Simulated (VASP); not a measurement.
# FeI2 (P-3m1) in VASP: relaxation of cell and atoms with LDA+U

Aim: the relaxation of cell and atoms of FeI2 with LDA+U.

Everything below comes from runs of VASP 6.6.1. Logs are shortened: lines on timing, memory, paths and dates and some standing lists are left out, and cuts for length are marked.

**1. The cell of the first run**

Symmetry: P-3m1, No. 164, trigonal system. The conventional cell has a = 4.040 Å, b = 4.040 Å, c = 6.750 Å, α = 90.00°, β = 90.00°, γ = 120.00°. Within 3.8 Å of Fe (site symmetry -3m) lie 6 I at 2.88 Å. I (site symmetry 3m) has 3 Fe at 2.88 Å within 3.8 Å.

**2. Relaxation of cell and atoms, LDA+U, collinear spin, antiferromagnetic start**

The input, INCAR:

```
PREC = Accurate ; ENCUT = 600
EDIFF = 1E-6 ; ISMEAR = 0
SIGMA = 0.1 ; LREAL = F
LASPH = T ; NELM = 150
ALGO = Normal ; ISIF = 3
LWAVE = F ; LCHARG = F
ISPIN = 2 ; MAGMOM = 4 -4 0 0 0 0
LORBIT = 11 ; LMAXMIX = 4
LDAU = T ; LDAUTYPE = 2
LDAUL = 2 -1 ; LDAUU = 5.3 0
LDAUJ = 0 0 ; LDAUPRINT = 1
GGA = CA ; IBRION = 2
NSW = 80 ; EDIFFG = -0.005
KPAR = 4
```

The input, KPOINTS:

```
Automatic mesh
0
Gamma
  9 9 4
```

The input, POSCAR:

```
FeI2
1.0
    4.0400000000      0.0000000000      0.0000000000
   -2.0200000000      3.4987426313      0.0000000000
    0.0000000000      0.0000000000     13.5000000000
Fe I
2 4
Direct
    0.0000000000      0.0000000000      0.0000000000
    0.0000000000      0.0000000000      0.5000000000
    0.3333333333      0.6666666667      0.1250000000
    0.6666666667      0.3333333333      0.3750000000
    0.3333333333      0.6666666667      0.6250000000
    0.6666666667      0.3333333333      0.8750000000
```

Potentials or basis: VASP PAW LDA potentials, release 64 (Fe, I).

The run is started by

```
$ cat potpaw_LDA.64/Fe/POTCAR potpaw_LDA.64/I/POTCAR > POTCAR
$ mpirun -np 4 vasp_std > vasp.out
```

OUTCAR:

```text
PREC = Accurate
   ENCUT = 600
   EDIFF = 1E-6
   ISMEAR = 0
   LREAL = F
   LASPH = T
   NELM = 150
   ISIF = 3
   ISPIN = 2
   LORBIT = 11
   GGA = CA
   IBRION = 2
   NSW = 80
   EDIFFG = -0.005

 ion  position               nearest neighbor table
   1  0.000  0.000  0.000-   3 2.88   6 2.88   6 2.88   3 2.88   6 2.88   3 2.88
   2  0.000  0.000  0.500-   4 2.88   5 2.88   4 2.88   5 2.88   4 2.88   5 2.88
   3  0.333  0.667  0.125-   1 2.88   1 2.88   1 2.88
   4  0.667  0.333  0.375-   2 2.88   2 2.88   2 2.88
   5  0.333  0.667  0.625-   2 2.88   2 2.88   2 2.88
   6  0.667  0.333  0.875-   1 2.88   1 2.88   1 2.88

  LATTYP: Found a hexagonal cell.
 ALAT       =     4.0400000000
 C/A-ratio  =     3.3415841584

  Lattice vectors:

 A1 = (   4.0400000000,   0.0000000000,   0.0000000000)
 A2 = (  -2.0200000000,   3.4987426313,   0.0000000000)
 A3 = (   0.0000000000,   0.0000000000,  13.5000000000)

Analysis of symmetry for initial positions (statically):
=====================================================================
 Subroutine PRICEL returns following result:

  LATTYP: Found a hexagonal cell.
 ALAT       =     4.0400000000
 C/A-ratio  =     1.6707920792
[... 12 lines left out ...]
 Subroutine GETGRP returns: Found 12 space group operations
 (whereof 12 operations were pure point group operations)
 out of a pool of 24 trial point group operations.

The static configuration has the point symmetry D_3d.

Analysis of symmetry for dynamics (positions and initial velocities):
=====================================================================
 Subroutine PRICEL returns following result:

  LATTYP: Found a hexagonal cell.
 ALAT       =     4.0400000000
 C/A-ratio  =     1.6707920792
[... 12 lines left out ...]
 Subroutine GETGRP returns: Found 12 space group operations
 (whereof 12 operations were pure point group operations)
 out of a pool of 24 trial point group operations.

The dynamic configuration has the point symmetry D_3d.

Analysis of structural, dynamic, and magnetic symmetry:
=====================================================================
 Subroutine PRICEL returns following result:

  LATTYP: Found a hexagonal cell.
 ALAT       =     4.0400000000
 C/A-ratio  =     1.6707920792
[... 12 lines left out ...]
 Subroutine GETGRP returns: Found 12 space group operations
 (whereof 12 operations were pure point group operations)
 out of a pool of 24 trial point group operations.

The overall configuration has the point symmetry D_3d.

 Subroutine INISYM returns: Found 12 space group operations
 (whereof 12 operations are pure point group operations),
 and found     2 'primitive' translations

----------------------------------------------------------------------------------------

                                     Primitive cell

  volume of cell :      95.4107

  direct lattice vectors                    reciprocal lattice vectors
     4.040000000  0.000000000  0.000000000     0.247524752  0.142908482  0.000000000
    -2.020000000  3.498742631  0.000000000     0.000000000  0.285816965  0.000000000
     0.000000000  0.000000000  6.750000000     0.000000000  0.000000000  0.148148148

  length of vectors
     4.040000000  4.040000000  6.750000000     0.285816965  0.285816965  0.148148148

  position of ions in fractional coordinates (direct lattice)
[... 142 lines left out ...]
  --------------------------------------------------------------------------------------
  -------------------------------------------------------------------------------------
  Total       -3.1312394     -3.1312394     -4.3076599      0.0000000      0.0000000      0.0000000
  in kB      -26.2905528    -26.2905528    -36.1680301      0.0000000      0.0000000      0.0000000
  external PRESSURE =     -29.5830453 kB  Pullay stress =       0.0000000 kB
[... 105 lines left out ...]
  FREE ENERGIE OF THE ION-ELECTRON SYSTEM (eV)
  ---------------------------------------------------
  free  energy   TOTEN  =       -22.1836974535 eV

  energy  without entropy=      -22.1836974535  energy(sigma->0) =      -22.18369745

[... ionic steps 4 to 11 ...]

--------------------------------------- Ionic step       12  -------------------------------------------

 number of electron      43.9999989 magnetization       0.0000000

------------------------ aborting loop because EDIFF is reached ----------------------------------------
[... 77 lines left out ...]
--------------------------------------- Ionic step       14  -------------------------------------------

 number of electron      43.9999988 magnetization      -0.0000000

atom =   1  type =  1  l = 2

 onsite density matrix

spin component  1

  0.9703 -0.0000 -0.0000 -0.0147 -0.0000
 -0.0000  0.9799 -0.0000  0.0000 -0.0147
 -0.0000 -0.0000  0.9556  0.0000  0.0000
 -0.0147  0.0000  0.0000  0.9799 -0.0000
 -0.0000 -0.0147  0.0000 -0.0000  0.9703

spin component  2

  0.0697 -0.0000  0.0000 -0.0584 -0.0000
 -0.0000  0.0896 -0.0000 -0.0000 -0.0584
  0.0000 -0.0000  0.9389 -0.0000  0.0000
 -0.0584 -0.0000 -0.0000  0.0896  0.0000
 -0.0000 -0.0584  0.0000  0.0000  0.0697

 occupancies and eigenvectors

  o =  0.0205  v =  0.0000  0.0000  0.0000  0.0000  0.0000 -0.7640  0.0000 -0.0000 -0.6452  0.0000      0.0000  0.0000  0.0000  0.0000  0.0000  0.0000  0.0000  0.0000  0.0000  0.0000
  o =  0.0205  v =  0.0000  0.0000  0.0000  0.0000  0.0000  0.0000  0.6452 -0.0000  0.0000  0.7640      0.0000  0.0000  0.0000  0.0000  0.0000  0.0000  0.0000  0.0000  0.0000  0.0000
  o =  0.1389  v =  0.0000  0.0000  0.0000  0.0000  0.0000 -0.6452  0.0000  0.0000  0.7640 -0.0000      0.0000  0.0000  0.0000  0.0000  0.0000  0.0000  0.0000  0.0000  0.0000  0.0000
  o =  0.1389  v =  0.0000  0.0000  0.0000  0.0000  0.0000 -0.0000 -0.7640 -0.0000  0.0000  0.6452      0.0000  0.0000  0.0000  0.0000  0.0000  0.0000  0.0000  0.0000  0.0000  0.0000
  o =  0.9389  v =  0.0000  0.0000  0.0000  0.0000  0.0000  0.0000 -0.0000  1.0000 -0.0000  0.0000      0.0000  0.0000  0.0000  0.0000  0.0000  0.0000  0.0000  0.0000  0.0000  0.0000
  o =  0.9556  v =  0.0000  0.0000 -1.0000  0.0000  0.0000  0.0000  0.0000  0.0000  0.0000  0.0000      0.0000  0.0000  0.0000  0.0000  0.0000  0.0000  0.0000  0.0000  0.0000  0.0000
  o =  0.9597  v = -0.8096 -0.0000 -0.0000 -0.5870 -0.0000  0.0000  0.0000  0.0000  0.0000  0.0000      0.0000  0.0000  0.0000  0.0000  0.0000  0.0000  0.0000  0.0000  0.0000  0.0000
  o =  0.9597  v =  0.0000  0.5870  0.0000 -0.0000  0.8096  0.0000  0.0000  0.0000  0.0000  0.0000      0.0000  0.0000  0.0000  0.0000  0.0000  0.0000  0.0000  0.0000  0.0000  0.0000
  o =  0.9906  v =  0.5870 -0.0000 -0.0000 -0.8096 -0.0000  0.0000  0.0000  0.0000  0.0000  0.0000      0.0000  0.0000  0.0000  0.0000  0.0000  0.0000  0.0000  0.0000  0.0000  0.0000
  o =  0.9906  v =  0.0000 -0.8096  0.0000 -0.0000  0.5870  0.0000  0.0000  0.0000  0.0000  0.0000      0.0000  0.0000  0.0000  0.0000  0.0000  0.0000  0.0000  0.0000  0.0000  0.0000

atom =   2  type =  1  l = 2

 onsite density matrix

spin component  1

  0.0697 -0.0000 -0.0000 -0.0584  0.0000
 -0.0000  0.0896 -0.0000 -0.0000 -0.0584
 -0.0000 -0.0000  0.9389 -0.0000  0.0000
 -0.0584 -0.0000 -0.0000  0.0896  0.0000
  0.0000 -0.0584  0.0000  0.0000  0.0697

spin component  2

  0.9703 -0.0000 -0.0000 -0.0147 -0.0000
 -0.0000  0.9799 -0.0000  0.0000 -0.0147
 -0.0000 -0.0000  0.9556  0.0000  0.0000
 -0.0147  0.0000  0.0000  0.9799 -0.0000
 -0.0000 -0.0147  0.0000 -0.0000  0.9703

 occupancies and eigenvectors

  o =  0.0205  v =  0.7640 -0.0003  0.0000  0.6452 -0.0004  0.0000  0.0000  0.0000  0.0000  0.0000      0.0000  0.0000  0.0000  0.0000  0.0000  0.0000  0.0000  0.0000  0.0000  0.0000
  o =  0.0205  v = -0.0004 -0.6452  0.0000 -0.0003 -0.7640  0.0000  0.0000  0.0000  0.0000  0.0000      0.0000  0.0000  0.0000  0.0000  0.0000  0.0000  0.0000  0.0000  0.0000  0.0000
  o =  0.1389  v = -0.6452  0.0000  0.0000  0.7640 -0.0000  0.0000  0.0000  0.0000  0.0000  0.0000      0.0000  0.0000  0.0000  0.0000  0.0000  0.0000  0.0000  0.0000  0.0000  0.0000
  o =  0.1389  v =  0.0000 -0.7640 -0.0000  0.0000  0.6452  0.0000  0.0000  0.0000  0.0000  0.0000      0.0000  0.0000  0.0000  0.0000  0.0000  0.0000  0.0000  0.0000  0.0000  0.0000
  o =  0.9389  v =  0.0000 -0.0000  1.0000  0.0000  0.0000  0.0000  0.0000  0.0000  0.0000  0.0000      0.0000  0.0000  0.0000  0.0000  0.0000  0.0000  0.0000  0.0000  0.0000  0.0000
  o =  0.9556  v =  0.0000  0.0000  0.0000  0.0000  0.0000 -0.0000  0.0000 -1.0000 -0.0000  0.0000      0.0000  0.0000  0.0000  0.0000  0.0000  0.0000  0.0000  0.0000  0.0000  0.0000
  o =  0.9597  v =  0.0000  0.0000  0.0000  0.0000  0.0000  0.8096 -0.0000 -0.0000  0.5870 -0.0001      0.0000  0.0000  0.0000  0.0000  0.0000  0.0000  0.0000  0.0000  0.0000  0.0000
  o =  0.9597  v =  0.0000  0.0000  0.0000  0.0000  0.0000  0.0001  0.5870  0.0000  0.0000  0.8096      0.0000  0.0000  0.0000  0.0000  0.0000  0.0000  0.0000  0.0000  0.0000  0.0000
  o =  0.9906  v =  0.0000  0.0000  0.0000  0.0000  0.0000 -0.5870 -0.0001  0.0000  0.8096  0.0001      0.0000  0.0000  0.0000  0.0000  0.0000  0.0000  0.0000  0.0000  0.0000  0.0000
  o =  0.9906  v =  0.0000  0.0000  0.0000  0.0000  0.0000 -0.0001  0.8096 -0.0000  0.0001 -0.5870      0.0000  0.0000  0.0000  0.0000  0.0000  0.0000  0.0000  0.0000  0.0000  0.0000

 number of electron      43.9999988 magnetization       0.0000000

 Free energy of the ion-electron system (eV)
  ---------------------------------------------------
  ext. energy  EPLUGINS =         0.00000000
  ---------------------------------------------------
  free energy    TOTEN  =       -22.18672369 eV

  energy without entropy =      -22.18672369  energy(sigma->0) =      -22.18672369

 E-fermi :   4.2217     XC(G=0):  -9.4100

 val. band max:        3.7451086463   @ k =   0.1111   0.0000   0.0000
 cond. band min:       5.6320544544   @ k =   0.4444   0.0000   0.0000
 fundamental gap:      1.8869458080
 Fermi energy:         4.2216931721

 spin component 1

 k-point     1 :       0.0000    0.0000    0.0000
  band No.  band energies     occupation
      1      -9.3127      1.00000
      2      -9.0626      1.00000
      3      -8.5964      1.00000
      4      -8.2754      1.00000
      5      -2.4023      1.00000
      6      -2.4023      1.00000
[... 1420 lines left out ...]
  FREE ENERGIE OF THE ION-ELECTRON SYSTEM (eV)
  ---------------------------------------------------
  free  energy   TOTEN  =       -22.1867236943 eV

  energy  without entropy=      -22.1867236943  energy(sigma->0) =      -22.18672369

 reached required accuracy - stopping structural energy minimisation

 total charge

# of ion       s       p       d       tot
------------------------------------------
    1        0.315   0.312   6.094   6.722
    2        0.315   0.312   6.094   6.722
    3        1.515   2.795   0.023   4.334
    4        1.515   2.795   0.023   4.334
    5        1.515   2.795   0.023   4.334
    6        1.515   2.795   0.023   4.334
--------------------------------------------------
tot          6.691  11.805  12.281  30.777

 magnetization (x)

# of ion       s       p       d       tot
------------------------------------------
    1        0.026   0.023   3.593   3.641
    2       -0.026  -0.023  -3.593  -3.641
    3        0.006   0.076   0.002   0.083
    4       -0.006  -0.076  -0.002  -0.083
    5       -0.006  -0.076  -0.002  -0.083
    6        0.006   0.076   0.002   0.083
--------------------------------------------------
tot          0.000   0.000  -0.000  -0.000
```

It took 10 min on 4 MPI ranks of Intel Xeon 6975P-C (Granite Rapids), shared host; peak memory 0.55 GiB.

What came out:

```
Free energy                                           : -22.1867 eV
Relaxed volume                                        : 29.89 Å³/atom
Relaxed cell                                          : a = 3.969 Å, b = 3.969 Å, c = 13.149 Å, α = 90.00°, β = 90.00°, γ = 120.00°
Space group after relaxing (to 0.1 Å)                 : P-3m1 (No. 164)
Energy gained by relaxing                             : 28.5 meV/atom
Ionic steps                                           : 14
Pressure after relaxing                               : 0.0 GPa
Largest force after relaxing                          : 0.005 eV/Å
Band gap on the k mesh                                : 1.89 eV
Net moment                                            : 0.00 μB per cell
Site moments                                          : Fe +3.64, -3.64; I +0.08, -0.08 (each value once) μB
Valence electrons inside the program's atomic spheres : Fe 6.72; I 4.33
```

Forces on the atoms (eV/Å):
```
Fe   0.000  0.000  0.000
Fe   0.000  0.000  0.000
I    0.000  0.000 -0.005
I    0.000  0.000  0.005
I    0.000  0.000 -0.005
I    0.000  0.000  0.005
```

The path:
```
step  energy change (eV)  largest force (eV/Å)  pressure (GPa)  volume (Å³)
   1              0.0000                0.5999           -2.96       190.82
   2             -0.1621                0.0469            0.76       175.05
   3             -0.1677                0.0636            0.11       177.31
   4             -0.1677                0.0761            0.03       177.58
   5             -0.1691                0.0587            0.00       177.97
   6             -0.1696                0.0064           -0.09       179.14
   7             -0.1700                0.0277           -0.06       178.65
   8             -0.1703                0.0049            0.07       178.35
   9             -0.1703                0.0055            0.07       178.36
  10             -0.1705                0.0046            0.06       178.55
  11             -0.1708                0.0023            0.03       179.13
  12             -0.1708                0.0022            0.02       179.18
  13             -0.1708                0.0057           -0.02       179.39
  14             -0.1708                0.0046           -0.01       179.34
```

Final structure:
```xyz
6
Lattice="3.9686 0.0000 0.0000 -1.9843 3.4369 0.0000 0.0000 0.0000 13.1485" Properties=species:S:1:pos:R:3 pbc="T T T"
Fe    0.0000    0.0000    0.0000
Fe    0.0000    0.0000    6.5743
I     0.0000    2.2912    1.6019
I     1.9843    1.1456    4.9724
I     0.0000    2.2912    8.1761
I     1.9843    1.1456   11.5467
```

Eigenvalues of the final occupation matrices:
```
    site  spin  trace               eigenvalues
site 1 d     1   4.86  0.96 0.96 0.96 0.99 0.99
site 1 d     2   1.26  0.02 0.02 0.14 0.14 0.94
site 2 d     1   1.26  0.02 0.02 0.14 0.14 0.94
site 2 d     2   4.86  0.96 0.96 0.96 0.99 0.99
```

Caveat: spin-orbit coupling is left out, which moves the levels of the heavy elements. The state reached can hang on the start; a lower one may exist.
